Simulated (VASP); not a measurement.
# NiGe with PBE + D3(BJ) + U: from relaxation to properties, part 2 of 8

Wanted: the relaxed cell of NiGe and its properties. The start is a cell from a database of measured crystal structures.

VASP 6.6.1; PBE with D3(BJ), DFT+U (Ni d 4 eV), spin-polarised from a ferromagnetic start; plane waves and PAW (Ni, Ge_d).

So far: Starting point; Full relaxation (PBE + D3(BJ) + U).

### 2. Full relaxation (PBE + D3(BJ) + U) (continued)

From OUTCAR (step 2):

```text
ion  position               nearest neighbor table
   1  0.995  0.750  0.190-   8 2.33   6 2.40   6 2.40   7 2.46   7 2.46   5 2.49   4 2.78   4 2.78
                             2 2.80   2 2.80
   2  0.005  0.250  0.810-   7 2.33   5 2.40   5 2.40   8 2.46   8 2.46   6 2.49   3 2.78   3 2.78
                             1 2.80   1 2.80
   3  0.505  0.250  0.690-   6 2.33   8 2.40   8 2.40   5 2.46   5 2.46   7 2.49   2 2.78   2 2.78
                             4 2.80   4 2.80
   4  0.495  0.750  0.310-   5 2.33   7 2.40   7 2.40   6 2.46   6 2.46   8 2.49   1 2.78   1 2.78
                             3 2.80   3 2.80
   5  0.812  0.750  0.583-   4 2.33   2 2.40   2 2.40   3 2.46   3 2.46   1 2.49   6 2.82   6 2.82

  LATTYP: Found a simple orthorhombic cell.
 ALAT       =     3.4280000000
 B/A-ratio  =     1.5697199533
 C/A-ratio  =     1.6951575263

 Subroutine GETGRP returns: Found  8 space group operations
 (whereof  2 operations were pure point group operations)

The static configuration has the point symmetry S_2 .
 The point group associated with its full space group is D_2h.

 Found     36 irreducible k-points:

   k-points           NKPTS =     36   k-points in BZ     NKDIM =     36   number of bands    NBANDS=     66

   dimension x,y,z NGX =    36 NGY =   24 NGZ =   40
   dimension x,y,z NGXF=    72 NGYF=   48 NGZF=   80

   ENCUT  =  410.0 eV  30.13 Ry    5.49 a.u.   8.88  5.66  9.59*2*pi/ulx,y,z

   NELECT =      96.0000    total number of electrons

 k-points in reciprocal lattice and weights: Automatic mesh
   0.00000000  0.00000000  0.00000000       0.010
   0.25000000  0.00000000  0.00000000       0.021
   0.50000000  0.00000000  0.00000000       0.010
   0.00000000  0.16666667  0.00000000       0.021
   0.25000000  0.16666667  0.00000000       0.042
   0.50000000  0.16666667  0.00000000       0.021
   0.00000000  0.33333333  0.00000000       0.021
   0.25000000  0.33333333  0.00000000       0.042
   0.50000000  0.33333333  0.00000000       0.021
[...]
0.25000000  0.50000000  0.50000000       0.021
   0.50000000  0.50000000  0.50000000       0.010

 Edisp (eV)   -3.67356

atom =   1  type =  1  l = 2

 onsite density matrix

spin component  1

  0.8577 -0.0380  0.0000 -0.0000  0.0000
 -0.0380  0.8438  0.0000  0.0000 -0.0000
  0.0000  0.0000  0.8893  0.0235  0.0101
 -0.0000  0.0000  0.0235  0.8671  0.0190
  0.0000 -0.0000  0.0101  0.0190  0.8995

spin component  2

 occupancies and eigenvectors

  o =  0.8121  v =  0.6407  0.7678 -0.0000  0.0000 -0.0000  0.0000  0.0000  0.0000  0.0000  0.0000      0.0000  0.0000  0.0000  0.0000  0.0000  0.0000  0.0000  0.0000  0.0000  0.0000
  o =  0.8121  v =  0.0000  0.0000  0.0000  0.0000  0.0000  0.6407  0.7678 -0.0000  0.0000 -0.0000      0.0000  0.0000  0.0000  0.0000  0.0000  0.0000  0.0000  0.0000  0.0000  0.0000
  o =  0.8496  v =  0.0000  0.0000  0.0000  0.0000  0.0000  0.0000 -0.0000 -0.4497  0.8611 -0.2371      0.0000  0.0000  0.0000  0.0000  0.0000  0.0000  0.0000  0.0000  0.0000  0.0000
  o =  0.8496  v =  0.0000 -0.0000 -0.4497  0.8611 -0.2371  0.0000  0.0000  0.0000  0.0000  0.0000      0.0000  0.0000  0.0000  0.0000  0.0000  0.0000  0.0000  0.0000  0.0000  0.0000
  o =  0.8849  v =  0.0000  0.0000  0.0000  0.0000  0.0000  0.0000  0.0000 -0.6947 -0.1704  0.6988      0.0000  0.0000  0.0000  0.0000  0.0000  0.0000  0.0000  0.0000  0.0000  0.0000
  o =  0.8849  v =  0.0000  0.0000 -0.6947 -0.1704  0.6988  0.0000  0.0000  0.0000  0.0000  0.0000      0.0000  0.0000  0.0000  0.0000  0.0000  0.0000  0.0000  0.0000  0.0000  0.0000
  o =  0.8894  v = -0.7678  0.6407 -0.0000  0.0000 -0.0000  0.0000  0.0000  0.0000  0.0000  0.0000      0.0000  0.0000  0.0000  0.0000  0.0000  0.0000  0.0000  0.0000  0.0000  0.0000
  o =  0.8894  v =  0.0000  0.0000  0.0000  0.0000  0.0000 -0.7678  0.6407 -0.0000  0.0000 -0.0000      0.0000  0.0000  0.0000  0.0000  0.0000  0.0000  0.0000  0.0000  0.0000  0.0000
  o =  0.9214  v =  0.0000  0.0000  0.0000  0.0000  0.0000  0.0000 -0.0000 -0.5614 -0.4790 -0.6748      0.0000  0.0000  0.0000  0.0000  0.0000  0.0000  0.0000  0.0000  0.0000  0.0000
  o =  0.9214  v =  0.0000 -0.0000 -0.5614 -0.4790 -0.6748  0.0000  0.0000  0.0000  0.0000  0.0000      0.0000  0.0000  0.0000  0.0000  0.0000  0.0000  0.0000  0.0000  0.0000  0.0000

atom =   2  type =  1  l = 2

 onsite density matrix

spin component  1

  0.8577 -0.0380 -0.0000 -0.0000 -0.0000
 -0.0380  0.8438  0.0000  0.0000 -0.0000
 -0.0000  0.0000  0.8893  0.0235  0.0101
 -0.0000  0.0000  0.0235  0.8671  0.0190
 -0.0000 -0.0000  0.0101  0.0190  0.8995

spin component  2

 occupancies and eigenvectors

  o =  0.8121  v =  0.6407  0.7678  0.0000  0.0000  0.0000  0.0000  0.0000  0.0000  0.0000  0.0000      0.0000  0.0000  0.0000  0.0000  0.0000  0.0000  0.0000  0.0000  0.0000  0.0000
  o =  0.8121  v =  0.0000  0.0000  0.0000  0.0000  0.0000  0.6407  0.7678  0.0000  0.0000  0.0000      0.0000  0.0000  0.0000  0.0000  0.0000  0.0000  0.0000  0.0000  0.0000  0.0000
  o =  0.8496  v =  0.0000  0.0000  0.0000  0.0000  0.0000  0.0000  0.0000 -0.4497  0.8611 -0.2371      0.0000  0.0000  0.0000  0.0000  0.0000  0.0000  0.0000  0.0000  0.0000  0.0000
  o =  0.8496  v =  0.0000  0.0000 -0.4497  0.8611 -0.2371  0.0000  0.0000  0.0000  0.0000  0.0000      0.0000  0.0000  0.0000  0.0000  0.0000  0.0000  0.0000  0.0000  0.0000  0.0000
  o =  0.8849  v =  0.0000  0.0000  0.0000  0.0000  0.0000  0.0000 -0.0000 -0.6947 -0.1704  0.6988      0.0000  0.0000  0.0000  0.0000  0.0000  0.0000  0.0000  0.0000  0.0000  0.0000
  o =  0.8849  v =  0.0000 -0.0000 -0.6947 -0.1704  0.6988  0.0000  0.0000  0.0000  0.0000  0.0000      0.0000  0.0000  0.0000  0.0000  0.0000  0.0000  0.0000  0.0000  0.0000  0.0000
  o =  0.8894  v = -0.7678  0.6407  0.0000  0.0000  0.0000  0.0000  0.0000  0.0000  0.0000  0.0000      0.0000  0.0000  0.0000  0.0000  0.0000  0.0000  0.0000  0.0000  0.0000  0.0000
  o =  0.8894  v =  0.0000  0.0000  0.0000  0.0000  0.0000 -0.7678  0.6407  0.0000  0.0000  0.0000      0.0000  0.0000  0.0000  0.0000  0.0000  0.0000  0.0000  0.0000  0.0000  0.0000
  o =  0.9214  v =  0.0000  0.0000  0.0000  0.0000  0.0000  0.0000 -0.0000  0.5614  0.4790  0.6748      0.0000  0.0000  0.0000  0.0000  0.0000  0.0000  0.0000  0.0000  0.0000  0.0000
  o =  0.9214  v =  0.0000 -0.0000  0.5614  0.4790  0.6748  0.0000  0.0000  0.0000  0.0000  0.0000      0.0000  0.0000  0.0000  0.0000  0.0000  0.0000  0.0000  0.0000  0.0000  0.0000

atom =   3  type =  1  l = 2

 onsite density matrix

spin component  1

  0.8577  0.0380  0.0000  0.0000 -0.0000
  0.0380  0.8438  0.0000  0.0000  0.0000
  0.0000  0.0000  0.8893 -0.0235  0.0101
  0.0000  0.0000 -0.0235  0.8671 -0.0190
[...]
atom =   4  type =  1  l = 2

 onsite density matrix

spin component  1

  0.8577  0.0380 -0.0000  0.0000  0.0000
  0.0380  0.8438  0.0000  0.0000  0.0000
 -0.0000  0.0000  0.8893 -0.0235  0.0101
  0.0000  0.0000 -0.0235  0.8671 -0.0190
  0.0000  0.0000  0.0101 -0.0190  0.8995

spin component  2

 occupancies and eigenvectors

  o =  0.8121  v = -0.6407  0.7678 -0.0000  0.0000  0.0000  0.0000  0.0000  0.0000  0.0000  0.0000      0.0000  0.0000  0.0000  0.0000  0.0000  0.0000  0.0000  0.0000  0.0000  0.0000
  o =  0.8121  v =  0.0000  0.0000  0.0000  0.0000  0.0000 -0.6407  0.7678 -0.0000  0.0000  0.0000      0.0000  0.0000  0.0000  0.0000  0.0000  0.0000  0.0000  0.0000  0.0000  0.0000
  o =  0.8496  v =  0.0000  0.0000  0.0000  0.0000  0.0000  0.0000 -0.0000  0.4497  0.8611  0.2371      0.0000  0.0000  0.0000  0.0000  0.0000  0.0000  0.0000  0.0000  0.0000  0.0000
  o =  0.8496  v =  0.0000 -0.0000  0.4497  0.8611  0.2371  0.0000  0.0000  0.0000  0.0000  0.0000      0.0000  0.0000  0.0000  0.0000  0.0000  0.0000  0.0000  0.0000  0.0000  0.0000
  o =  0.8849  v =  0.0000  0.0000  0.0000  0.0000  0.0000  0.0000  0.0000  0.6947 -0.1704 -0.6988      0.0000  0.0000  0.0000  0.0000  0.0000  0.0000  0.0000  0.0000  0.0000  0.0000
  o =  0.8849  v =  0.0000  0.0000  0.6947 -0.1704 -0.6988  0.0000  0.0000  0.0000  0.0000  0.0000      0.0000  0.0000  0.0000  0.0000  0.0000  0.0000  0.0000  0.0000  0.0000  0.0000
  o =  0.8894  v = -0.7678 -0.6407  0.0000 -0.0000 -0.0000  0.0000  0.0000  0.0000  0.0000  0.0000      0.0000  0.0000  0.0000  0.0000  0.0000  0.0000  0.0000  0.0000  0.0000  0.0000
  o =  0.8894  v =  0.0000  0.0000  0.0000  0.0000  0.0000 -0.7678 -0.6407  0.0000 -0.0000 -0.0000      0.0000  0.0000  0.0000  0.0000  0.0000  0.0000  0.0000  0.0000  0.0000  0.0000
  o =  0.9214  v =  0.0000  0.0000  0.0000  0.0000  0.0000  0.0000 -0.0000  0.5614 -0.4790  0.6748      0.0000  0.0000  0.0000  0.0000  0.0000  0.0000  0.0000  0.0000  0.0000  0.0000
  o =  0.9214  v =  0.0000 -0.0000  0.5614 -0.4790  0.6748  0.0000  0.0000  0.0000  0.0000  0.0000      0.0000  0.0000  0.0000  0.0000  0.0000  0.0000  0.0000  0.0000  0.0000  0.0000

 average (electrostatic) potential at core
       1 -81.4658       2 -81.4658       3 -81.4658       4 -81.4658       5 -70.0688
       6 -70.0688       7 -70.0688       8 -70.0688

 E-fermi :   9.3098

 spin component 1
 k-point     1 :       0.0000    0.0000    0.0000
  band No.  band energies     occupation
    ...
     44       7.1179      1.00000
     45       7.2383      1.00000
     46       7.8161      1.00000
     47       7.9968      1.00000
     48       9.0246      1.00000
     49       9.8026      0.00000
     50       9.9648      0.00000
     51      13.7672      0.00000
     52      14.0220      0.00000
     53      14.1396      0.00000
    ...

 k-point     2 :       0.2500    0.0000    0.0000
  band No.  band energies     occupation
    ...
     43       7.0594      1.00000
     44       7.1365      1.00000
     45       7.1815      1.00000
     46       7.4730      1.00000
     47       8.2323      1.00000
     48       9.7385      0.00000
     49      10.6585      0.00000
     50      11.4550      0.00000
     51      12.9037      0.00000
     52      13.0285      0.00000
    ...

 k-point     3 :       0.5000    0.0000    0.0000
  band No.  band energies     occupation
    ...
     42       6.7259      1.00000
     43       7.1210      1.00000
     44       7.1210      1.00000
     45       7.1744      1.00000
     46       7.1744      1.00000
     47       9.8453      0.00000
     48       9.8453      0.00000
     49      11.2718      0.00000
     50      11.2718      0.00000
     51      12.7742      0.00000
    ...

 k-point     4 :       0.0000    0.1667    0.0000
  band No.  band energies     occupation
    ...
     44       7.1832      1.00000
     45       7.6519      1.00000
     46       7.8679      1.00000
     47       8.0783      1.00000
     48       8.2323      1.00000
     49       9.9803      0.00000
     50      10.2297      0.00000
     51      11.1390      0.00000
     52      11.8380      0.00000
     53      12.6784      0.00000
    ...

 k-point     5 :       0.2500    0.1667    0.0000
  band No.  band energies     occupation
    ...
     44       7.2789      1.00000
     45       7.4615      1.00000
     46       7.7626      1.00000
     47       8.1779      1.00000
     48       8.3774      1.00000
     49      10.3325      0.00000
     50      11.2222      0.00000
     51      11.7673      0.00000
     52      12.0948      0.00000
     53      12.3696      0.00000
    ...

 k-point     6 :       0.5000    0.1667    0.0000
  band No.  band energies     occupation
    ...
     44       7.1172      1.00000
     45       7.4621      1.00000
     46       7.4621      1.00000
     47       9.1962      0.99935
     48       9.1962      0.99935
     49      10.1582      0.00000
     50      10.1582      0.00000
     51      12.4484      0.00000
     52      12.4484      0.00000
     53      13.2313      0.00000
    ...

 Edisp (eV)   -3.67235

  Total       0.02175     0.02073     0.06065     0.00000     0.00000     0.00000
  in kB       0.34020     0.32422     0.94861     0.00000     0.00000     0.00000
  external pressure =        0.54 kB  Pullay stress =        0.00 kB

  energy-cutoff  :      410.00
  volume of cell :      102.44
      direct lattice vectors                 reciprocal lattice vectors
     5.369245187 -0.000000000  0.000000000     0.186245918 -0.000000000  0.000000000
     0.000000000  3.329869862  0.000000000     0.000000000  0.300312037  0.000000000
     0.000000000  0.000000000  5.729702576     0.000000000  0.000000000  0.174529129

 POSITION                                       TOTAL-FORCE (eV/Angst)
 -----------------------------------------------------------------------------------
      5.33285      2.49740      1.08369        -0.000339      0.000000     -0.002257
      0.03639      0.83247      4.64601         0.000339     -0.000000      0.002257
      2.72102      0.83247      3.94854         0.000339     -0.000000     -0.002257
      2.64823      2.49740      1.78116        -0.000339      0.000000      0.002257
      4.34919      2.49740      3.34655        -0.000005      0.000000     -0.004375
      1.02005      0.83247      2.38315         0.000005     -0.000000      0.004375
      3.70467      0.83247      0.48170         0.000005     -0.000000     -0.004375
      1.66457      2.49740      5.24800        -0.000005      0.000000      0.004375
 -----------------------------------------------------------------------------------
    total drift:                                0.000000      0.000000      0.000000

  FREE ENERGIE OF THE ION-ELECTRON SYSTEM (eV)
  ---------------------------------------------------
  free  energy   TOTEN  =       -36.4089045908 eV

  energy  without entropy=      -36.4088847930  energy(sigma->0) =      -36.40889469

 reached required accuracy - stopping structural energy minimisation

 total charge
# of ion       s       p       d       tot
------------------------------------------
    1        0.456   0.542   8.680   9.678
    2        0.456   0.542   8.680   9.678
    3        0.456   0.542   8.680   9.678
    4        0.456   0.542   8.680   9.678
    5        1.144   1.201  10.093  12.437
    6        1.144   1.201  10.093  12.437
    7        1.144   1.201  10.093  12.437
    8        1.144   1.201  10.093  12.437
--------------------------------------------------
tot          6.400   6.969  75.091  88.460

 magnetization (x)
# of ion       s       p       d       tot
------------------------------------------
    1       -0.000  -0.000   0.000   0.000
    2       -0.000  -0.000   0.000   0.000
    3       -0.000  -0.000   0.000   0.000
    4       -0.000  -0.000   0.000   0.000
    5       -0.000  -0.000  -0.000  -0.000
    6       -0.000  -0.000  -0.000  -0.000
    7       -0.000  -0.000  -0.000  -0.000
    8       -0.000  -0.000  -0.000  -0.000
--------------------------------------------------
tot         -0.000  -0.000   0.000   0.000

[... 1 further part left out ...]
```

CONTCAR:

```
NiGe
   1.00000000000000
     5.3692451867867756   -0.0000000000000000    0.0000000000000000
     0.0000000000000000    3.3298698622386054    0.0000000000000000
     0.0000000000000000    0.0000000000000000    5.7297025762681653
  Ni              Ge
     4     4
Direct
     0.9932217046987216    0.7500000000000000    0.1891355418449656
     0.0067782953012784    0.2500000000000000    0.8108644581550345
     0.5067782953012784    0.2500000000000000    0.6891355418449655
     0.4932217046987216    0.7500000000000000    0.3108644581550343
     0.8100197248261988    0.7500000000000000    0.5840703557207619
     0.1899802751738011    0.2500000000000000    0.4159296442792380
     0.6899802751738012    0.2500000000000000    0.0840703557207620
     0.3100197248261988    0.7500000000000000    0.9159296442792381
```

The moments of the start collapse, so the state is non-magnetic; other starts or orders were not tried. The k-mesh is coarse for a metal. A U on the itinerant d states of such a compound is hard to justify; it moves the bands at the Fermi level. Dispersion corrections of this kind ignore metallic screening and tend to overbind metals. The run keeps the 8 symmetry operations of its start, so it cannot find a distortion of lower symmetry.

Step by step:

| step | energy less that of the first step (eV) | largest force (eV/Å) | pressure (GPa) | volume (Å³) |
| --- | --- | --- | --- | --- |
| 1 | 0.0000 | 0.1980 | -6.23 | 107.19 |
| 2 | -0.0549 | 0.1777 | 5.61 | 99.30 |
| 3 | -0.1047 | 0.1173 | 0.34 | 102.39 |
| 4 | -0.1143 | 0.0569 | 0.20 | 102.44 |
| 5 | -0.1159 | 0.0498 | 0.07 | 102.47 |
| 6 | -0.1159 | 0.0473 | 0.03 | 102.47 |
| 7 | -0.1164 | 0.0197 | -0.02 | 102.52 |
| 8 | -0.1164 | 0.0180 | -0.08 | 102.53 |
| 9 | -0.1165 | 0.0118 | 0.01 | 102.44 |
| 10 | -0.1165 | 0.0088 | 0.10 | 102.38 |
| 11 | -0.1165 | 0.0102 | 0.05 | 102.40 |
| 12 | -0.1166 | 0.0044 | 0.05 | 102.44 |

| conventional cell, symmetrised | before | after | change |
| --- | --- | --- | --- |
| a (Å) | 5.381 | 5.369 | -0.2 % |
| b (Å) | 3.428 | 3.330 | -2.9 % |
| c (Å) | 5.811 | 5.730 | -1.4 % |
| volume (Å³/atom) | 13.40 | 12.81 | -4.4 % |

The atoms that moved most (Å, as changes of fractional coordinates times the final cell):

| atom | dx | dy | dz | length |
| --- | --- | --- | --- | --- |
| Ge5 | -0.011 | 0.000 | 0.006 | 0.012 |
| Ge7 | 0.011 | 0.000 | 0.006 | 0.012 |
| Ge8 | -0.011 | 0.000 | -0.006 | 0.012 |
| Ge6 | 0.011 | 0.000 | -0.006 | 0.012 |
| Ni4 | -0.010 | 0.000 | 0.005 | 0.011 |
| Ni1 | -0.010 | 0.000 | -0.005 | 0.011 |
| Ni3 | 0.010 | 0.000 | -0.005 | 0.011 |
| Ni2 | 0.010 | 0.000 | 0.005 | 0.011 |

Final coordinates:

```cif
data_structure
_symmetry_space_group_name_H-M 'P 1'
_symmetry_Int_Tables_number 1
_cell_length_a 5.3692
_cell_length_b 3.3299
_cell_length_c 5.7297
_cell_angle_alpha 90.000
_cell_angle_beta 90.000
_cell_angle_gamma 90.000
_cell_volume 102.44
loop_
_atom_site_label
_atom_site_type_symbol
_atom_site_fract_x
_atom_site_fract_y
_atom_site_fract_z
_atom_site_occupancy
Ni1 Ni 0.99322 0.75000 0.18914 1
Ni2 Ni 0.00678 0.25000 0.81086 1
Ni3 Ni 0.50678 0.25000 0.68914 1
Ni4 Ni 0.49322 0.75000 0.31086 1
Ge5 Ge 0.81002 0.75000 0.58407 1
Ge6 Ge 0.18998 0.25000 0.41593 1
Ge7 Ge 0.68998 0.25000 0.08407 1
Ge8 Ge 0.31002 0.75000 0.91593 1
```

Numbers from this step:

```yaml
electrons: 96
bands: 66
irreducible_k_points: 36
symmetry_operations: 8
free_energy_toten: -36.41 eV
fermi_energy: 9.310 eV
pressure: 0.05377 GPa
metallic: yes
scf_cycles_over_all_ionic_steps: 93
```

The spin moment in the PAW sphere vanishes on all atoms.

It ends with a largest force of 0.004 eV/Å and a pressure of 0.05 GPa. The volume lies -4.4 % from that of the database's start, which holds the thermal and zero-point expansion of its experiment.

Measured cost of this study's runs, whether or not they are used above (VASP, PBE+U+D3(BJ), spin-polarised, NiGe, 8 atoms, cutoff 410 eV), all on 4 MPI ranks of AMD EPYC 7571, shared host:

| run | k-mesh | runs | wall time |
| --- | --- | --- | --- |
| cell relaxation | 4×6×4 | 2 | 4.2 to 19 min each |
| SCF | 4×6×4 | 1 | 3.8 min |
| SCF and bands | 4×6×4 | 1 | 11 min |
| SCF and DOS | 6×9×5 | 1 | 6.2 min |
| SCF and field gradients | 4×6×4 | 1 | 3.3 min |
| finite displacements | 6×9×5 | 1 | 1.6 h |

[end of part 2 of 8]

[Lines on the potential files, build, host, timing and source positions are cut from VASP's logs without a mark.]

[Logs are printed without paths, hosts, clocks, repeated set-up lines and the standing remarks that a program may print on its own settings, such as how far it seeks lower states.]

[Hosts, paths, dates, database ids (printed as entryN), source tags and the programs' standing remarks are cut or masked in the printed files.]

[A measured line is paired with the nearest computed mode of its activity, which favours agreement.]

[In band tables of VASP the shares of atoms and orbitals are scaled to a sum of 1 inside the atoms' spheres.]
